No level tried here reproduces both axes of hexagonal zinc. The mean misses lie between about 2 and 3 %, and PBE alone gives values of $c$ that differ by 0.352 Å between two sets of numerical settings. The target was a mean absolute miss of 0.5 % or less over $a$ and $c$. That is enough to separate levels whose $c$ spreads over 9 %. For $c$ it is already finer than the thermal expansion that static nuclei leave out, so that effect is weighed at the end.

The measured cell comes from "Phase Stability of Dross Particles in Hot-Dip Zn-55wt%Al-1.6wt%Si Galvanizing Bath" (2023, doi:10.3390/ma16031211), where whole synchrotron diffraction patterns of dross powder were fitted.

| quantity, as the paper describes it | measured | unit | conditions | method | source |
| --- | --- | --- | --- | --- | --- |
| a of hcp Zn | 2.6647 ± 0.0002 | Å | 303 K | synchrotron powder XRD, Pawley fit | this paper |
| c of hcp Zn | 4.9489 ± 0.0009 | Å | 303 K | synchrotron powder XRD, Pawley fit | this paper |

Zinc was a small residue in this powder, and only two of its reflections are named as clearly recorded. The ± may be no more than a further decimal. Even so, the values match those usual for pure zinc (2.66 and 4.95 Å, recalled), so neither dissolved aluminium nor overlapping peaks can account for misses of several per cent.

VASP relaxed the cell and atoms of pure zinc with static nuclei.

| quantity | level | computed | measured | computed − measured |
| --- | --- | --- | --- | --- |
| Zn lattice constant a (Å) | PBE, coarse k mesh, 300 eV, fewer-electron or softer datasets where they exist | 2.698 | 2.6647 ± 0.0002 | +0.034 (+1.3 %) |
|  | LDA | 2.559 |  | −0.106 (−4.0 %) |
|  | PBE | 2.636 |  | −0.029 (−1.1 %) |
|  | PBEsol | 2.600 |  | −0.065 (−2.4 %) |
|  | AM05 | 2.617 |  | −0.048 (−1.8 %) |
|  | RPBE | 2.672 |  | +0.008 (+0.3 %) |
|  | PBE+D3(BJ) | 2.624 |  | −0.041 (−1.5 %) |
|  | r2SCAN | 2.595 |  | −0.070 (−2.6 %) |
| Zn lattice constant c (Å) | PBE, coarse k mesh, 300 eV, fewer-electron or softer datasets where they exist | 4.766 | 4.9489 ± 0.0009 | −0.183 (−3.7 %) |
|  | LDA | 4.846 |  | −0.103 (−2.1 %) |
|  | PBE | 5.118 |  | +0.169 (+3.4 %) |
|  | PBEsol | 4.876 |  | −0.073 (−1.5 %) |
|  | AM05 | 4.777 |  | −0.172 (−3.5 %) |
|  | RPBE | 5.208 |  | +0.259 (+5.2 %) |
|  | PBE+D3(BJ) | 4.794 |  | −0.155 (−3.1 %) |
|  | r2SCAN | 5.029 |  | +0.080 (+1.6 %) |

The first rung, PBE with a 9×9×4 mesh and 300 eV, is meant as a quick look. It makes $a$ too long and $c$ too short, errors that largely cancel in the volume (−1.2 %). It fails, and the next rungs should cure the numerics with 18×18×8 points and 600 eV.

LDA is the simplest functional at those settings and is expected to bind too strongly. In its input, `ISIF = 3` frees the cell; $a$ and $c$ are read from the last direct lattice vectors.

The input:

```
=== INCAR ===
SYSTEM = Zn
ALGO = Normal ; EDIFF = 1E-7
EDIFFG = -0.005 ; ENCUT = 600
IBRION = 2 ; ISIF = 3
ISMEAR = 1 ; LASPH = .TRUE.
LCHARG = .FALSE. ; LREAL = .FALSE.
LWAVE = .FALSE. ; NELM = 80
NSW = 90 ; PREC = Accurate
SIGMA = 0.1
=== KPOINTS ===
k-points
0
G
  18 18 8
  0 0 0
=== POSCAR ===
Zn
1.0
    2.5611995481      0.0000000000      0.0000000000
   -1.2805997740      2.2180638728     -0.0000000000
    0.0000000000      0.0000000000      4.8328431416
  Zn
     2
Direct
     0.3333333332999970    0.6666666667000030    0.2500000000000000
     0.6666666667000030    0.3333333332999970    0.7500000000000000
=== PAW datasets ===
Zn (LDA set)
```

Command:

```
mpirun -np 1 vasp_std > vasp.out
```

Output ([...] marks what is left out):

```
--- OSZICAR ---
   1 F= -.37549117E+01 E0= -.37547605E+01  d E =-.375491E+01
   2 F= -.37549245E+01 E0= -.37547709E+01  d E =-.128376E-04
   3 F= -.37549251E+01 E0= -.37547708E+01  d E =-.134318E-04
[...]
   5 F= -.37549253E+01 E0= -.37547711E+01  d E =-.135835E-04
   6 F= -.37549333E+01 E0= -.37547780E+01  d E =-.799731E-05
   7 F= -.37549454E+01 E0= -.37547988E+01  d E =-.201419E-04
--- OUTCAR ---
The static configuration has the point symmetry D_3d.
 Subroutine INISYM returns: Found 24 space group operations
 Found    185 irreducible k-points:
   k-points           NKPTS =    185   k-points in BZ     NKDIM =    185   number of bands    NBANDS=     16
[...]
  in kB       -0.3863506     -0.3863506     -0.1503992     -0.0000000     -0.0000000      0.0000000
  external PRESSURE =      -0.3077002 kB  Pullay stress =       0.0000000 kB
[...]
 VOLUME and BASIS-vectors are now :
  energy-cutoff  :      600.00
  volume of cell :       27.48
      direct lattice vectors                 reciprocal lattice vectors
     2.558864448 -0.000000000 -0.000000000     0.390798348  0.225627532  0.000000000
    -1.279432224  2.216041616  0.000000000     0.000000000  0.451255063  0.000000000
     0.000000000 -0.000000000  4.845530178     0.000000000  0.000000000  0.206375766
[...]
 POSITION                                       TOTAL-FORCE (eV/Angst)
     -0.00000      1.47736      1.21138        -0.000000      0.000000      0.000000
      1.27943      0.73868      3.63415         0.000000     -0.000000     -0.000000
[...]
  FREE ENERGIE OF THE ION-ELECTRON SYSTEM (eV)
  free  energy   TOTEN  =        -3.7549454352 eV
  energy  without entropy=       -3.7545055871  energy(sigma->0) =       -3.75479882
[...]
 reached required accuracy - stopping structural energy minimisation
[...]
```

It took 1.9 min of wall time (1.9 min of CPU time) on 1 MPI rank of Intel Xeon 6975P-C (Granite Rapids), shared host; peak memory 0.2 GiB.

Both axes are short and the volume is 9.7 % too small, so the target is missed, as it is on every later rung. During this run $c$ grew by 0.013 Å while the energy fell by only 0.03 meV per cell, so very small energies decide this axis.

PBE's gradient correction should cure the overbinding. The volume does come within 1.2 %, but through a short $a$ and a $c$ that is 3.4 % too long.

PBEsol, designed for the lattice constants of solids, should rein in $c$. It does, but goes past the measured value to 1.5 % short, and leaves $a$ 2.4 % short. Its mean miss of about 2 % is the smallest of all levels, still well above the target.

AM05 has a similar aim and usually gives similar cells. Its volume is within 1 % of PBEsol's, yet its $c$ is 0.099 Å shorter, which is odd.

RPBE binds more weakly and should lengthen $a$. It meets $a$ within 0.3 % and overshoots $c$ by 5.2 %.

PBE+D3(BJ) should draw PBE's layers together, and draws them too far (−3.1 %). Pairwise dispersion that ignores metallic screening is a possible reason, but AM05, which has no such term, lands at nearly the same $c$, so these rows do not single it out.

The last rung, r2SCAN, should describe metallic and weaker bonding together. It too fails, with $a$ short and $c$ long.

The input, as changes against the previous one (- removed, + added):

```diff
+INCAR: LMIXTAU = T
+INCAR: METAGGA = R2SCAN
-POSCAR: 2.56120 0.00000 0.00000
-POSCAR: -1.28060 2.21806 -0.00000
-POSCAR: 0.00000 0.00000 4.83284
+POSCAR: 2.59470 0.00000 -0.00000
+POSCAR: -1.29735 2.24707 -0.00000
+POSCAR: -0.00000 -0.00000 5.02852
-PAW: Zn (LDA set)
+PAW: Zn (PBE set)
```

Command:

```
mpirun -np 1 vasp_std > vasp.out
```

Output ([...] marks what is left out):

```
--- OSZICAR ---
N       E                     dE             d eps       ncg     rms          rms(c)
[...]
DAV:  21    -0.178034937158E+02   -0.20469E-06   -0.28188E-08  3200   0.253E-03    0.130E-04
DAV:  22    -0.178034936419E+02    0.73867E-07   -0.16723E-08  3160   0.108E-03
   1 F= -.17803494E+02 E0= -.17803479E+02  d E =-.178035E+02
--- OUTCAR ---
The static configuration has the point symmetry D_3d.
 Subroutine INISYM returns: Found 24 space group operations
 Found    185 irreducible k-points:
   k-points           NKPTS =    185   k-points in BZ     NKDIM =    185   number of bands    NBANDS=     16
[...]
  in kB       -0.3204288     -0.3204288      0.4193882     -0.0000000     -0.0000000      0.0000000
  external PRESSURE =      -0.0738231 kB  Pullay stress =       0.0000000 kB
[...]
 VOLUME and BASIS-vectors are now :
  energy-cutoff  :      600.00
  volume of cell :       29.32
      direct lattice vectors                 reciprocal lattice vectors
     2.594695341  0.000000000  0.000000000     0.385401702  0.222511776  0.000000000
    -1.297347670  2.247072080  0.000000000     0.000000000  0.445023553  0.000000000
     0.000000000  0.000000000  5.028524866     0.000000000  0.000000000  0.198865478
[...]
 POSITION                                       TOTAL-FORCE (eV/Angst)
     -0.00000      1.49805      1.25713         0.000000     -0.000000      0.000000
      1.29735      0.74902      3.77139        -0.000000      0.000000      0.000000
[...]
  FREE ENERGIE OF THE ION-ELECTRON SYSTEM (eV)
  free  energy   TOTEN  =       -17.8034936419 eV
  energy  without entropy=      -17.8034494874  energy(sigma->0) =      -17.80347892
[...]
 reached required accuracy - stopping structural energy minimisation
[...]
```

Time: 3.8 min of wall time (3.8 min of CPU time) on 1 MPI rank of Intel Xeon 6975P-C (Granite Rapids), shared host; peak memory 0.23 GiB.

This run accepted its starting cell at the first ionic step, with remaining stresses below 0.5 kbar. The cell had been found by the relaxation below, which started close to experiment and moved away from it.

The input, as changes against the previous one (- removed, + added):

```diff
-INCAR: EDIFF = 1E-7
-INCAR: EDIFFG = -0.005
+INCAR: EDIFF = 1E-6
+INCAR: EDIFFG = -0.01
-POSCAR: 2.59470 0.00000 -0.00000
-POSCAR: -1.29735 2.24707 -0.00000
-POSCAR: -0.00000 -0.00000 5.02852
+POSCAR: 2.67000 0.00000 0.00000
+POSCAR: -1.33500 2.31229 0.00000
+POSCAR: 0.00000 0.00000 4.96600
```

Launched with:

```
mpirun -np 1 vasp_std > vasp.out
```

Output ([...] marks what is left out):

```
--- OSZICAR ---
   1 F= -.17772773E+02 E0= -.17772728E+02  d E =-.177728E+02
   2 F= -.17803965E+02 E0= -.17803847E+02  d E =-.311923E-01
   3 F= -.17804070E+02 E0= -.17803962E+02  d E =-.312969E-01
[...]
   9 F= -.17804724E+02 E0= -.17804640E+02  d E =-.691451E-03
  10 F= -.17804760E+02 E0= -.17804690E+02  d E =-.368267E-04
  11 F= -.17804774E+02 E0= -.17804759E+02  d E =-.503429E-04
--- OUTCAR ---
The static configuration has the point symmetry D_3d.
 Subroutine INISYM returns: Found 24 space group operations
 Found    185 irreducible k-points:
   k-points           NKPTS =    185   k-points in BZ     NKDIM =    185   number of bands    NBANDS=     16
[...]
  in kB       -0.5652833     -0.5652833      0.3497039      0.0000000      0.0000000      0.0000000
  external PRESSURE =      -0.2602876 kB  Pullay stress =       0.0000000 kB
[...]
 VOLUME and BASIS-vectors are now :
  energy-cutoff  :      600.00
  volume of cell :       29.32
      direct lattice vectors                 reciprocal lattice vectors
     2.594695341  0.000000000 -0.000000000     0.385401702  0.222511776  0.000000000
    -1.297347670  2.247072080 -0.000000000    -0.000000000  0.445023553  0.000000000
    -0.000000000 -0.000000000  5.028524866     0.000000000  0.000000000  0.198865478
[...]
 POSITION                                       TOTAL-FORCE (eV/Angst)
     -0.00000      1.49805      1.25713        -0.000000     -0.000000      0.000000
      1.29735      0.74902      3.77139         0.000000      0.000000     -0.000000
[...]
  FREE ENERGIE OF THE ION-ELECTRON SYSTEM (eV)
  free  energy   TOTEN  =       -17.8047740122 eV
  energy  without entropy=      -17.8047299889  energy(sigma->0) =      -17.80475934
[...]
 reached required accuracy - stopping structural energy minimisation
[...]
```

Time: 20 min of wall time (20 min of CPU time) on 1 MPI rank of Intel Xeon 6975P-C (Granite Rapids), shared host; peak memory 0.25 GiB.

On the same processor and for nearly as many ionic steps, the r2SCAN relaxations took between seven and eight times the CPU time of the LDA ones, partly because they needed nearly twice as many electronic steps.

Two causes remain to be weighed. The first is temperature. The paper's $c$ grows by 2.1 % from 30 to 270 °C, or about $8.8\times10^{-5}$ K⁻¹; its printed coefficient, $4.25\times10^{-4}$ K⁻¹, seems to be a slope in Å/K. Its authors also see solute at work in the zinc lattice. For pure zinc, removing thermal and zero-point motion should shorten $c$ by roughly 1 to 2 % and $a$ by a few tenths of a per cent. That would favour the levels with a short $c$ and count against PBE, RPBE and r2SCAN, but no level would reach the target.

The second is numerical. Changing mesh and cutoff together moved PBE's $c$ by 7 %, and nothing here shows that 18×18×8 points with 0.1 eV smearing are converged. Nor is every cell surely at its minimum, since the forces vanish by symmetry and only a stress threshold ends a run. LDA stopped with its energy still falling and $c$ growing. PBEsol stopped after three steps, at small stress but near the starting $c/a$, whereas PBE, AM05, RPBE, PBE+D3(BJ) and r2SCAN took ten to twelve and moved well away from it; the narrow lead of PBEsol may owe something to that. Relaxing with PBE, PBEsol and AM05 on a denser mesh with less smearing would show how much of the scatter belongs to the functionals.

Cadmium, also hexagonal with a stretched $c$ axis, calls for the same care: judge each axis and not the volume, test the mesh on $c/a$, and allow for large expansion along $c$. The signs and sizes of these misses should not be carried over to magnesium, whose $c/a$ is near ideal, or to cubic metals, where no soft axis ratio can drift.
